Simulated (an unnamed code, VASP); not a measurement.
# AsS (P2_1/c): VASP beside the unnamed code, part 2 of 2

Wanted: the spread between two codes on one cell, functional and k mesh. Of the first pair: The structure shown is the start of the unnamed-code relaxation below; VASP solves that cell, so the two are compared at the walk's first step.

VASP 6.6.1 and the unnamed code.

So far. Step 3 (VASP: single point, PBEsol, start cell, pair 1): The run ends at a pressure of -0.19 GPa, with forces up to 0.21 eV/Å.

## 5. The unnamed code: relaxation, PBEsol

This run makes the geometry at which the two programs are then compared. The cell compared in this pair holds 772.01 Å³, against 871.86 Å³ for the pair before.

The structure compared here is the end of the unnamed-code relaxation.

This is the run of step 2 again, met here at its other cell.

## 6. VASP: single point, PBEsol, relaxed cell, pair 2

The same cell, functional, mesh and smearing now go to VASP, with its own data sets.

INCAR reads:

```
SYSTEM = AsS
PREC = Accurate
ENCUT = 500
EDIFF = 1E-06
NELM = 120
ISMEAR = -1
SIGMA = 0.01
LREAL = Auto
ALGO = Normal
GGA = PS
NBANDS = 112
LORBIT = 11
LWAVE = .FALSE.
LCHARG = .FALSE.
ISIF = 2
LASPH = .TRUE.
GGA_COMPAT = .FALSE.
EFERMI = MIDGAP
KPAR = 4
```

POSCAR reads:

```
AsS
1.0
    6.5414886243      0.0000000000      0.0227791055
    0.0000000000     13.6144756169      0.0000000000
   -3.8310977970      0.0000000000      8.6551706732
As S
16 16
Direct
    0.6525555902      0.9811616086      0.8862930640
    0.3474444098      0.4811616086      0.6137069360
    0.3474444098      0.0188383914      0.1137069360
    0.6525555902      0.5188383914      0.3862930640
    0.4455595951      0.1385723354      0.5653028143
    0.5544404049      0.6385723354      0.9346971857
    0.5544404049      0.8614276646      0.4346971857
    0.4455595951      0.3614276646      0.0653028143
    0.8741851051      0.1273822661      0.6771345890
    0.1258148949      0.6273822661      0.8228654110
    0.1258148949      0.8726177339      0.3228654110
    0.8741851051      0.3726177339      0.1771345890
    0.6799032108      0.1646444177      0.9648205989
    0.3200967892      0.6646444177      0.5351794011
    0.3200967892      0.8353555823      0.0351794011
    0.6799032108      0.3353555823      0.4648205989
    0.3668730075      0.9945800336      0.6516244387
    0.6331269925      0.4945800336      0.8483755613
    0.6331269925      0.0054199664      0.3483755613
    0.3668730075      0.5054199664      0.1516244387
    0.9165992300      0.9777254313      0.7900737338
    0.0834007700      0.4777254313      0.7099262662
    0.0834007700      0.0222745687      0.2099262662
    0.9165992300      0.5222745687      0.2900737338
    0.4063510001      0.2275045187      0.7546769559
    0.5936489999      0.7275045187      0.7453230441
    0.5936489999      0.7724954813      0.2453230441
    0.4063510001      0.2724954813      0.2546769559
    0.9583685936      0.2114987134      0.8981864912
    0.0416314064      0.7114987134      0.6018135088
    0.0416314064      0.7885012866      0.1018135088
    0.9583685936      0.2885012866      0.3981864912
```

KPOINTS reads:

```
Automatic mesh
0
Gamma
5 2 3
0 0 0
```

The projector-augmented-wave data sets are As and S (PBE family, release 64).

Started as:

```bash
$ mpirun -np 4 vasp_std
```

The log of the run:

```text
[banner, memory and clock lines left out]
running    4 mpi-ranks, on    1 nodes
[...]
[... a notice as in an earlier step ...]

 LDA part: xc-table for (Slater+PW92), standard interpolation
 POSCAR, INCAR and KPOINTS ok, starting setup
[...]
entering main loop
       N       E                     dE             d eps       ncg     rms          rms(c)
DAV:   1     0.934701434734E+03    0.93470E+03   -0.70371E+04  3584   0.129E+03
DAV:   2    -0.548325216384E+02   -0.98953E+03   -0.94660E+03  4400   0.220E+02
DAV:   3    -0.154626292256E+03   -0.99794E+02   -0.98234E+02  4224   0.724E+01
DAV:   4    -0.158126280048E+03   -0.35000E+01   -0.34704E+01  4808   0.138E+01
[...]
DAV:  14    -0.155491006810E+03    0.40683E-05   -0.76509E-05  5032   0.191E-02    0.223E-02
DAV:  15    -0.155491007910E+03   -0.10999E-05   -0.16258E-05  4200   0.117E-02    0.184E-02
DAV:  16    -0.155491008541E+03   -0.63155E-06   -0.16432E-06  2568   0.344E-03
   1 F= -.15549101E+03 E0= -.15549101E+03  d E =0.000000E+00
```

Parts of OUTCAR (step 6):

```text
  Total        0.9500174      0.8521948      1.2315139      0.0000000      0.0000000     -0.0943186
  in kB        1.9716059      1.7685910      2.5558058      0.0000000      0.0000000     -0.1957428
  external PRESSURE =       2.0986676 kB  Pullay stress =       0.0000000 kB

 POSITION                                       TOTAL-FORCE (eV/Angst)
 -----------------------------------------------------------------------------------
      0.87321     13.35800      7.68588        -0.019600     -0.027586      0.040518
     -0.07837      6.55076      5.31965         0.019600     -0.027586     -0.040518
      1.83718      0.25647      0.99207         0.019600      0.027586     -0.040518
      2.78876      7.06371      3.35830        -0.019600      0.027586      0.040518
      0.74889      1.88659      4.90294         0.005672      0.016067     -0.053574
      0.04595      8.69383      8.10259        -0.005672      0.016067      0.053574
      1.96150     11.72789      3.77501        -0.005672     -0.016067      0.053574
      2.66444      4.92065      0.57536         0.005672     -0.016067     -0.053574
      3.12430      1.73424      5.88063         0.034805      0.013460     -0.039885
     -2.32946      8.54148      7.12491        -0.034805      0.013460      0.039885
     -0.41391     11.88023      2.79732        -0.034805     -0.013460      0.039885
      5.03985      5.07300      1.55304         0.034805     -0.013460     -0.039885
      0.75126      2.24155      8.36617        -0.020834     -0.000099      0.048870
      0.04358      9.04879      4.63936         0.020834     -0.000099     -0.048870
[...]
-----------------------------------------------------------------------------------
    total drift:                               -0.000000      0.000000     -0.000000

  FREE ENERGIE OF THE ION-ELECTRON SYSTEM (eV)
  ---------------------------------------------------
  free  energy   TOTEN  =      -155.4910085414 eV

  energy  without entropy=     -155.4910085414  energy(sigma->0) =     -155.49100854

[... 1 part as in an earlier step ...]

[... 2 further parts left out ...]
[key lines of the parts left out:]
E-fermi :   3.7954
```

The run ends at a pressure of 0.21 GPa, with forces up to 0.056 eV/Å.

## 7. Comparison

What differs besides the data sets and the points named for the pairs above, as far as they apply: the data sets hold 336 valence electrons in the unnamed code (on its default PAW (the set named soft_2) files) and 176 in VASP; the cutoff is 420 eV in the unnamed code and 500 eV in VASP (PREC = Accurate, projectors in real space); the unnamed code's pressure holds a Pulay correction, VASP's none. Total energies have different zeros and are not compared.

Compared:

```tsv
quantity	unnamed code	VASP	difference
pressure (GPa)	-0.01	0.21	-0.22
gap on the k mesh (eV)	1.402	1.394	+0.007
```

Forces on 10 of the 32 atoms, those with the largest forces and the largest differences (eV/Å; atoms numbered as in POSCAR):

```tsv
atom	unnamed code x, y, z	VASP x, y, z
As5	0.001, -0.002, -0.001	0.006, 0.016, -0.054
As6	-0.001, -0.002, 0.001	-0.006, 0.016, 0.054
As7	-0.001, 0.002, 0.001	-0.006, -0.016, 0.054
As8	0.001, 0.002, -0.001	0.006, -0.016, -0.054
As10	0.001, -0.001, 0.000	-0.035, 0.013, 0.040
As11	0.001, 0.001, 0.000	-0.035, -0.013, 0.040
As12	-0.001, 0.001, 0.000	0.035, -0.013, -0.040
As13	0.000, 0.000, -0.005	-0.021, 0.000, 0.049
As14	0.000, 0.000, 0.005	0.021, 0.000, -0.049
As15	0.000, 0.000, 0.005	0.021, 0.000, -0.049
```

The forces differ by 28 meV/Å r.m.s., where the r.m.s. force is 0.003 eV/Å in the unnamed code and 0.028 eV/Å in VASP: the atoms lie near their places of rest in the unnamed code, so a percentage would say little (all taken over all components). A gap on the mesh is an upper bound, since the band edges may lie between its points.

## 8. Results

* r.m.s. force difference (single point, PBEsol, start cell, pair 1): 33 meV/Å
* r.m.s. force difference (single point, PBEsol, relaxed cell, pair 2): 28 meV/Å

What this shows: The r.m.s. force difference is 33 meV/Å (single point, PBEsol, start cell, pair 1), beyond the 12 meV/Å picked in this series as the mark of a large difference. The data sets hold unlike numbers of valence electrons (336 in the unnamed code and 176 in VASP), so part of the differences may come from the potentials. What causes the difference of the single point, PBEsol, start cell, pair 1 pair stays open here. What causes the difference of the single point, PBEsol, relaxed cell, pair 2 pair stays open here. Such differences can come from data sets, numerical settings and the points named under the comparisons, not from the functional's error against experiment.

[Lines on the potential files, build, host, timing and source positions are cut from VASP's logs without a mark.]

[Logs are printed without paths, hosts, clocks, repeated set-up lines and the standing remarks that a program may print on its own settings, such as how far it seeks lower states.]

[Hosts, paths, dates, database ids (printed as entryN), source tags and the programs' standing remarks are cut or masked in the printed files.]

[VASP runs that did not converge can be left out without a line of their own.]
